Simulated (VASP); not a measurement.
# SrIr2 (Fd-3m) in VASP: a series of runs

The runs below take SrIr2 through single point, with r2SCAN.

Program: VASP 6.6.1. These are calculated values, not measurements. Logs are shortened: lines on timing, memory, paths and dates and some standing lists are left out, and cuts for length are marked.

## 1. The cell of the first run

It takes space group Fd-3m (No. 227, cubic). Conventional cell: a = 7.697 Å, b = 7.697 Å, c = 7.697 Å, α = 90.00°, β = 90.00°, γ = 90.00°. Within 4.2 Å of Sr (site symmetry -43m) lie 12 Ir at 3.19 Å and 4 Sr at 3.33 Å. Within 3.6 Å of Ir (site symmetry -3m) lie 6 Ir at 2.72 Å and 6 Sr at 3.19 Å.

## 2. Single point, r2SCAN

The input, POSCAR:

```
SrIr2
1.0
    0.0000000000      3.8483451516      3.8483451516
    3.8483451516      0.0000000000      3.8483451516
    3.8483451516      3.8483451516      0.0000000000
Sr Ir
2 4
Direct
    0.5000000000      0.5000000000      0.5000000000
    0.7500000000      0.7500000000      0.7500000000
    0.1250000000      0.1250000000      0.1250000000
    0.6250000000      0.1250000000      0.1250000000
    0.1250000000      0.1250000000      0.6250000000
    0.1250000000      0.6250000000      0.1250000000
```

The input, INCAR.step1:

```
SYSTEM = SrIr2
ALGO = Normal
EDIFF = 1E-4
ENCUT = 520
GGA = PE
ISMEAR = 0
LASPH = .TRUE.
LCHARG = .FALSE.
LREAL = .FALSE.
LWAVE = .TRUE.
NBANDS = 37
NELM = 100
PREC = Accurate
SIGMA = 0.1
```

The input, INCAR.step2:

```
SYSTEM = SrIr2
ALGO = Normal
EDIFF = 1E-7
ENCUT = 520
ISIF = 2
ISMEAR = 0
ISTART = 1
LASPH = .TRUE.
LCHARG = .FALSE.
LMIXTAU = .TRUE.
LREAL = .FALSE.
LWAVE = .FALSE.
METAGGA = R2SCAN
NBANDS = 37
NELM = 100
PREC = Accurate
SIGMA = 0.1
```

The input, KPOINTS:

```
k-points
0
G
  8 8 8
  0 0 0
```

Potentials or basis: VASP PAW PBE potentials, release 64 (Sr_sv, Ir).

Launch:

```sh
> cat potpaw_PBE.64/Sr_sv/POTCAR potpaw_PBE.64/Ir/POTCAR > POTCAR
> cp INCAR.step1 INCAR
> mpirun -np 1 vasp_std > vasp.out
> cp INCAR.step2 INCAR
> mpirun -np 1 vasp_std > vasp.out
```

OUTCAR:

```text
SYSTEM = SrIr2
   EDIFF = 1E-7
   ENCUT = 520
   ISIF = 2
   ISMEAR = 0
   ISTART = 1
   LASPH = .TRUE.
   LREAL = .FALSE.
   METAGGA = R2SCAN
   NELM = 100
   PREC = Accurate

 ion  position               nearest neighbor table
   1  0.500  0.500  0.500-   6 3.19   4 3.19   3 3.19   5 3.19   5 3.19   5 3.19   3 3.19   4 3.19
                             6 3.19   4 3.19   3 3.19   6 3.19   2 3.33   2 3.33   2 3.33   2 3.33
   2  0.750  0.750  0.750-   5 3.19   3 3.19   4 3.19   6 3.19   4 3.19   6 3.19   3 3.19   6 3.19
                             5 3.19   3 3.19   5 3.19   4 3.19   1 3.33   1 3.33   1 3.33   1 3.33
   3  0.125  0.125  0.125-   4 2.72   5 2.72   6 2.72   5 2.72   6 2.72   4 2.72   1 3.19   2 3.19
                             1 3.19   2 3.19   1 3.19   2 3.19
   4  0.625  0.125  0.125-   3 2.72   5 2.72   6 2.72   3 2.72   5 2.72   6 2.72   2 3.19   1 3.19
                             2 3.19   1 3.19   1 3.19   2 3.19
   5  0.125  0.125  0.625-   3 2.72   3 2.72   4 2.72   6 2.72   6 2.72   4 2.72   1 3.19   2 3.19
                             1 3.19   2 3.19   1 3.19   2 3.19
   6  0.125  0.625  0.125-   3 2.72   5 2.72   3 2.72   4 2.72   5 2.72   4 2.72   1 3.19   2 3.19
                             2 3.19   1 3.19   1 3.19   2 3.19

  LATTYP: Found a face centered cubic cell.
 ALAT       =     7.6966903032

  Lattice vectors:

 A1 = (   0.0000000000,   3.8483451516,   3.8483451516)
 A2 = (   3.8483451516,   0.0000000000,   3.8483451516)
 A3 = (   3.8483451516,   3.8483451516,   0.0000000000)

Analysis of symmetry for initial positions (statically):
=====================================================================
 Subroutine PRICEL returns:
 Original cell was already a primitive cell.

 Routine SETGRP: Setting up the symmetry group for a
 face centered cubic supercell.

 Subroutine GETGRP returns: Found 48 space group operations
 (whereof 24 operations were pure point group operations)
 out of a pool of 48 trial point group operations.

The static configuration has the point symmetry T_d .
 The point group associated with its full space group is O_h .

Analysis of symmetry for dynamics (positions and initial velocities):
=====================================================================
 Subroutine PRICEL returns:
 Original cell was already a primitive cell.

 Routine SETGRP: Setting up the symmetry group for a
 face centered cubic supercell.

 Subroutine GETGRP returns: Found 48 space group operations
 (whereof 24 operations were pure point group operations)
 out of a pool of 48 trial point group operations.

The dynamic configuration has the point symmetry T_d .
 The point group associated with its full space group is O_h .

 Subroutine INISYM returns: Found 48 space group operations
 (whereof 24 operations are pure point group operations),
 and found     1 'primitive' translations

----------------------------------------------------------------------------------------

                                     Primitive cell

  volume of cell :     113.9861

  direct lattice vectors                    reciprocal lattice vectors
     0.000000000  3.848345152  3.848345152    -0.129925976  0.129925976  0.129925976
     3.848345152  0.000000000  3.848345152     0.129925976 -0.129925976  0.129925976
     3.848345152  3.848345152  0.000000000     0.129925976  0.129925976 -0.129925976

  length of vectors
     5.442381906  5.442381906  5.442381906     0.225038392  0.225038392  0.225038392

  position of ions in fractional coordinates (direct lattice)
     0.500000000  0.500000000  0.500000000
     0.750000000  0.750000000  0.750000000
     0.125000000  0.125000000  0.125000000
     0.625000000  0.125000000  0.125000000
     0.125000000  0.125000000  0.625000000
     0.125000000  0.625000000  0.125000000

  ion indices of the primitive-cell ions
   primitive index   ion index
                 1           1
                 2           2
                 3           3
                 4           4
                 5           5
[... 49 lines left out ...]
 non-spin polarized calculation
 Gauss-broadening in eV      SIGMA  =   0.10
  energy-cutoff  :      520.00
  volume of cell :      113.99
 maximum number of plane-waves:      3119
   NGX = 21   NGY = 21   NGZ = 21

 number of electron      56.0000001 magnetization

 Free energy of the ion-electron system (eV)
  ---------------------------------------------------
  ext. energy  EPLUGINS =         0.00000000
  ---------------------------------------------------
  free energy    TOTEN  =      -241.72610934 eV

  energy without entropy =     -241.69423715  energy(sigma->0) =     -241.71017324

 E-fermi :   5.9742     XC(G=0): -12.7404

 val. band max:        5.9584004305   @ k =  -0.3750   0.3750   0.0000
 cond. band min:       5.9803836503   @ k =   0.5000   0.0000   0.0000
 fundamental gap:      0.0219832198
 Fermi energy:         5.9742043510

 k-point     1 :       0.0000    0.0000    0.0000
  band No.  band energies     occupation
      1     -29.5835      2.00000
      2     -29.3741      2.00000
      3     -11.3421      2.00000
      4     -11.3421      2.00000
      5     -11.3421      2.00000
      6     -10.8188      2.00000
[... 29 lines left out ...]
     36      10.9467      0.00000
     37      10.9467      0.00000

 k-point     2 :       0.1250    0.0000    0.0000
  band No.  band energies     occupation
      1     -29.5773      2.00000
      2     -29.3802      2.00000
      3     -11.3483      2.00000
      4     -11.3483      2.00000
      5     -11.3376      2.00000
      6     -10.8338      2.00000
[... 29 lines left out ...]
     36      10.8195      0.00000
     37      10.8195      0.00000

 k-point     3 :       0.2500    0.0000    0.0000
  band No.  band energies     occupation
      1     -29.5606      2.00000
      2     -29.3965      2.00000
      3     -11.3624      2.00000
      4     -11.3624      2.00000
      5     -11.3478      2.00000
      6     -10.8447      2.00000
[... 29 lines left out ...]
     36      10.5403      0.00000
     37      10.5403      0.00000
[... 761 lines left out ...]
 k-point    23 :       0.5000    0.2500    0.1250
  band No.  band energies     occupation
      1     -29.5256      2.00000
      2     -29.4309      2.00000
      3     -11.4739      2.00000
      4     -11.4051      2.00000
      5     -11.2382      2.00000
      6     -10.9376      2.00000
[... 29 lines left out ...]
     36      10.3572      0.00000
     37      10.5789      0.00000

 k-point    24 :      -0.3750    0.2500    0.1250
  band No.  band energies     occupation
      1     -29.5141      2.00000
      2     -29.4422      2.00000
      3     -11.4927      2.00000
      4     -11.4119      2.00000
      5     -11.2353      2.00000
      6     -10.9360      2.00000
[... 29 lines left out ...]
     36      10.3466      0.00000
     37      11.1661      0.00000

 [... further k-points ...]
[... 5 lines left out ...]
  --------------------------------------------------------------------------------------
  -------------------------------------------------------------------------------------
  Total        0.6211485      0.6211485      0.6211485      0.0000000     -0.0000000      0.0000000
  in kB        8.7307989      8.7307989      8.7307989      0.0000000     -0.0000000      0.0000000
  external PRESSURE =       8.7307989 kB  Pullay stress =       0.0000000 kB

 VOLUME and BASIS-vectors are now :
 -----------------------------------------------------------------------------
  energy-cutoff  :      520.00
  volume of cell :      113.99
      direct lattice vectors                 reciprocal lattice vectors
     0.000000000  3.848345152  3.848345152    -0.129925976  0.129925976  0.129925976
     3.848345152  0.000000000  3.848345152     0.129925976 -0.129925976  0.129925976
     3.848345152  3.848345152  0.000000000     0.129925976  0.129925976 -0.129925976

 POSITION                                       TOTAL-FORCE (eV/Angst)
 -----------------------------------------------------------------------------------
      3.84835      3.84835      3.84835        -0.000000      0.000000     -0.000000
      5.77252      5.77252      5.77252         0.000000     -0.000000      0.000000
      0.96209      0.96209      0.96209         0.000000     -0.000000      0.000000
      0.96209      2.88626      2.88626         0.000000     -0.000000      0.000000
      2.88626      2.88626      0.96209         0.000000     -0.000000      0.000000
      2.88626      0.96209      2.88626         0.000000     -0.000000      0.000000
 -----------------------------------------------------------------------------------
    total drift:                               -0.000000     -0.000000      0.000000

  FREE ENERGIE OF THE ION-ELECTRON SYSTEM (eV)
  ---------------------------------------------------
  free  energy   TOTEN  =      -241.7261093358 eV

  energy  without entropy=     -241.6942371486  energy(sigma->0) =     -241.71017324
```

Run time: 14 min. Hardware: 1 thread of Intel Xeon 8259CL, shared host; peak memory 0.32 GiB.

Results:

```yaml
Free_energy: -241.7261 eV
Pressure: 0.9 GPa
Band_gap_on_the_k_mesh: zero (bands 28 and 29 overlap by 1.19 eV)
```

Levels at points of the mesh, in eV from the Fermi level:
```
           k point  band 24  band 25  band 26  band 27  band 28  band 29  band 30  band 31  band 32  band 33
(0.00, 0.00, 0.00)    -0.34    -0.21    -0.21     1.00     1.00     1.29     1.46     1.46     1.46     2.41
(0.50, 0.00, 0.00)    -1.82    -0.47    -0.47    -0.44     0.01     0.01     2.02     2.41     2.75     2.75
(0.50, 0.50, 0.00)    -2.11    -1.71    -1.71    -0.34    -0.34    -0.17    -0.17     2.09     2.09     4.18
```

Caveat: the PAW data sets were made with another functional, which shifts forces and pressure a little; spin-orbit coupling is left out, which moves the levels of the heavy elements.

## 3. Single point, r2SCAN

POSCAR is that of step 2.

The input, INCAR.step1:

```
ALGO = Normal
EDIFF = 1E-4
ENCUT = 520
GGA = PE
ISMEAR = 0
LASPH = T
LCHARG = F
LREAL = F
LWAVE = T
NBANDS = 37
NELM = 80
PREC = Accurate
SIGMA = 0.1
```

The input, INCAR.step2:

```
ALGO = Normal
EDIFF = 1E-7
ENCUT = 520
ISIF = 2
ISMEAR = 0
ISTART = 1
LASPH = T
LCHARG = T
LELF = T
LMIXTAU = T
LREAL = F
LVHAR = T
LWAVE = F
METAGGA = R2SCAN
NBANDS = 37
NELM = 80
PREC = Accurate
SIGMA = 0.1
```

The input, KPOINTS:

```
k-points
0
Gamma
  8 8 8
```

Potentials or basis: VASP PAW PBE potentials, release 64 (Sr_sv, Ir).

Launch:

```sh
> cat potpaw_PBE.64/Sr_sv/POTCAR potpaw_PBE.64/Ir/POTCAR > POTCAR
> cp INCAR.step1 INCAR
> mpirun -np 1 vasp_std > vasp.out
> cp INCAR.step2 INCAR
> mpirun -np 1 vasp_std > vasp.out
```

It took 14 min on 1 thread of Intel Xeon 8259CL, shared host; peak memory 0.32 GiB.

The run converged. Its results:

```
Free energy            : -241.7261 eV
Pressure               : 0.9 GPa
Band gap on the k mesh : zero (bands 28 and 29 overlap by 1.19 eV)
```

Levels at points of the mesh, in eV from the Fermi level:
```
           k point  band 25  band 26  band 27  band 28  band 29  band 30  band 31  band 32
(0.00, 0.00, 0.00)    -0.21    -0.21     1.00     1.00     1.29     1.46     1.46     1.46
(0.50, 0.00, 0.00)    -0.47    -0.47    -0.44     0.01     0.01     2.02     2.41     2.75
(0.50, 0.50, 0.00)    -1.71    -1.71    -0.34    -0.34    -0.17    -0.17     2.09     2.09
```

Caveat: the PAW data sets were made with another functional, which shifts forces and pressure a little; spin-orbit coupling is left out, which moves the levels of the heavy elements.

## 4. Single point, r2SCAN (19.57 Å³/atom)

This run uses another cell than the first one, of 19.57 Å³/atom.

POSCAR, as its differences from that of step 3:

```diff
@@ -2,5 +2,5 @@
 1.0
-    0.0000000000      3.8483451516      3.8483451516
-    3.8483451516      0.0000000000      3.8483451516
-    3.8483451516      3.8483451516      0.0000000000
+    0.0000000000      3.8864500570      3.8864500570
+    3.8864500570      0.0000000000      3.8864500570
+    3.8864500570      3.8864500570      0.0000000000
 Sr Ir
```

The input, INCAR.step1:

```
  PREC = Accurate
  ENCUT = 520
  ISMEAR = 0
  SIGMA = 0.1
  LREAL = F
  LASPH = T
  NELM = 60
  NBANDS = 37
  GGA = PE
  ALGO = Normal
  EDIFF = 1E-4
  LWAVE = T
  LCHARG = F
```

The input, INCAR.step2:

```
  PREC = Accurate
  ENCUT = 520
  EDIFF = 1E-6
  ISMEAR = 0
  SIGMA = 0.1
  LREAL = F
  LASPH = T
  NELM = 60
  ALGO = Normal
  ISIF = 2
  LWAVE = F
  LCHARG = F
  METAGGA = R2SCAN
  LMIXTAU = T
  NBANDS = 37
  ISTART = 1
```

The input, KPOINTS:

```
regular mesh
0
Gamma
  8 8 8
```

Launch:

```sh
> cat potpaw_PBE.64/Sr_sv/POTCAR potpaw_PBE.64/Ir/POTCAR > POTCAR
> cp INCAR.step1 INCAR
> mpirun -np 1 vasp_std > vasp.out
> cp INCAR.step2 INCAR
> mpirun -np 1 vasp_std > vasp.out
```

It took 16 min on 1 thread of Intel Xeon 8259CL, shared host; peak memory 0.35 GiB.

The run converged. Its results:

```
Free energy            : -241.6955 eV
Pressure               : -3.7 GPa
Band gap on the k mesh : zero (bands 28 and 29 overlap by 1.24 eV)
```

Levels at points of the mesh, in eV from the Fermi level:
| k point | band 26 | band 27 | band 28 | band 29 | band 30 | band 31 |
| --- | --- | --- | --- | --- | --- | --- |
| (0.00, 0.00, 0.00) | -0.20 | 1.06 | 1.06 | 1.26 | 1.44 | 1.44 |
| (0.50, 0.00, 0.00) | -0.45 | -0.42 | 0.00 | 0.00 | 1.97 | 2.29 |
| (0.50, 0.50, 0.00) | -1.65 | -0.32 | -0.32 | -0.16 | -0.16 | 2.04 |

Caveat: the cell stands under tension; the PAW data sets were made with another functional, which shifts forces and pressure a little; spin-orbit coupling is left out, which moves the levels of the heavy elements.

## 5. Single point, r2SCAN

This run uses another cell than the first one, of 20.15 Å³/atom.

POSCAR, as its differences from that of step 4:

```diff
@@ -2,5 +2,5 @@
 1.0
-    0.0000000000      3.8864500570      3.8864500570
-    3.8864500570      0.0000000000      3.8864500570
-    3.8864500570      3.8864500570      0.0000000000
+    0.0000000000      3.9245000000      3.9245000000
+    3.9245000000      0.0000000000      3.9245000000
+    3.9245000000      3.9245000000      0.0000000000
 Sr Ir
```

The input, INCAR.step1:

```
PREC = Accurate
ENCUT = 520
ISMEAR = 0
SIGMA = 0.1
LREAL = F
LASPH = T
NELM = 60
NBANDS = 37
GGA = PE
ALGO = Normal
EDIFF = 1E-4
LWAVE = T
LCHARG = F
```

The input, INCAR.step2:

```
PREC = Accurate
ENCUT = 520
EDIFF = 1E-6
ISMEAR = 0
SIGMA = 0.1
LREAL = F
LASPH = T
NELM = 60
ALGO = Normal
ISIF = 2
LWAVE = F
LCHARG = F
METAGGA = R2SCAN
LMIXTAU = T
NBANDS = 37
ISTART = 1
```

The input, KPOINTS:

```
Automatic mesh
0
Gamma
  8 8 8
```

Launch:

```sh
> cat potpaw_PBE.64/Sr_sv/POTCAR potpaw_PBE.64/Ir/POTCAR > POTCAR
> cp INCAR.step1 INCAR
> mpirun -np 1 vasp_std > vasp.out
> cp INCAR.step2 INCAR
> mpirun -np 1 vasp_std > vasp.out
```

Run time: 18 min. Hardware: 1 thread of Intel Xeon 8259CL, shared host; peak memory 0.35 GiB.

The run converged. Its results:

```yaml
Free_energy: -241.5725 eV
Pressure: -7.6 GPa
Band_gap_on_the_k_mesh: zero (bands 28 and 29 overlap by 1.29 eV)
```

Levels at points of the mesh, in eV from the Fermi level:
```csv
k point,band 24,band 25,band 26,band 27,band 28,band 29,band 30,band 31,band 32,band 33
"(0.00, 0.00, 0.00)",-0.30,-0.19,-0.19,1.12,1.12,1.23,1.43,1.43,1.43,2.18
"(0.50, 0.00, 0.00)",-1.69,-0.43,-0.43,-0.40,0.00,0.00,1.92,2.18,2.71,2.71
"(0.50, 0.50, 0.00)",-1.93,-1.59,-1.59,-0.31,-0.31,-0.15,-0.15,2.00,2.00,3.85
```

Caveat: the cell stands under tension; the PAW data sets were made with another functional, which shifts forces and pressure a little; spin-orbit coupling is left out, which moves the levels of the heavy elements.

## 6. Single point, r2SCAN (20.14 Å³/atom)

This run uses another cell than the first one, of 20.14 Å³/atom.

POSCAR, as its differences from that of step 5:

```diff
@@ -2,5 +2,5 @@
 1.0
-    0.0000000000      3.9245000000      3.9245000000
-    3.9245000000      0.0000000000      3.9245000000
-    3.9245000000      3.9245000000      0.0000000000
+    0.0000000000      3.9238220617      3.9238220617
+    3.9238220617      0.0000000000      3.9238220617
+    3.9238220617      3.9238220617      0.0000000000
 Sr Ir
```

The input, INCAR.step1:

```
PREC = Accurate
ENCUT = 520
ISMEAR = 0
SIGMA = 0.1
LREAL = False
LASPH = True
NELM = 60
NBANDS = 37
GGA = PE
ALGO = Normal
EDIFF = 1E-4
LWAVE = True
LCHARG = False
```

The input, INCAR.step2:

```
PREC = Accurate
ENCUT = 520
EDIFF = 1E-6
ISMEAR = 0
SIGMA = 0.1
LREAL = False
LASPH = True
NELM = 60
ALGO = Normal
ISIF = 2
LWAVE = False
LCHARG = False
METAGGA = R2SCAN
LMIXTAU = True
NBANDS = 37
ISTART = 1
```

The input, KPOINTS:

```
regular mesh
0
Gamma
  8 8 8
```

Potentials or basis: VASP PAW PBE potentials, release 64 (Sr_sv, Ir).

Launch:

```sh
> cat potpaw_PBE.64/Sr_sv/POTCAR potpaw_PBE.64/Ir/POTCAR > POTCAR
> cp INCAR.step1 INCAR
> mpirun -np 1 vasp_std > vasp.out
> cp INCAR.step2 INCAR
> mpirun -np 1 vasp_std > vasp.out
```

It took 17 min on 1 thread of Intel Xeon 8259CL, shared host; peak memory 0.35 GiB.

Results (log left out):

- Free energy: -241.5754 eV
- Pressure: -7.5 GPa
- Band gap on the k mesh: zero (bands 28 and 29 overlap by 1.29 eV)

Levels at points of the mesh, in eV from the Fermi level:
```csv
k point,band 26,band 27,band 28,band 29,band 30,band 31
"(0.00, 0.00, 0.00)",-0.19,1.12,1.12,1.23,1.43,1.43
"(0.50, 0.00, 0.00)",-0.43,-0.40,0.00,0.00,1.92,2.19
"(0.50, 0.50, 0.00)",-1.59,-0.31,-0.31,-0.15,-0.15,2.00
```

Caveat: the cell stands under tension; the PAW data sets were made with another functional, which shifts forces and pressure a little; spin-orbit coupling is left out, which moves the levels of the heavy elements.

## 7. Summary

```csv
cell,gap on the mesh (eV),pressure (GPa)
"a = 5.442 Å, angles 60.0°, 6 atoms",none,0.9
"a = 5.496 Å, angles 60.0°, 6 atoms",none,-3.7
"a = 5.550 Å, angles 60.0°, 6 atoms",none,-7.6
"a = 5.549 Å, angles 60.0°, 6 atoms",none,-7.5
```

Alike in all rows: task single point; level r2SCAN; potentials or basis VASP PAW PBE potentials, release 64 (Sr_sv, Ir); no spin polarisation; k mesh 8 × 8 × 8; cutoff (eV) 520; smearing gaussian 0.1 eV.

Caveats: the PAW data sets were made with another functional, which shifts forces and pressure a little; spin-orbit coupling is left out, which moves the levels of the heavy elements; the cell stands under tension (at least some runs).

Absolute energies hang on the potentials; compare differences alone.

The gap in the log of VASP goes by the Fermi energy; the results here count the filled bands.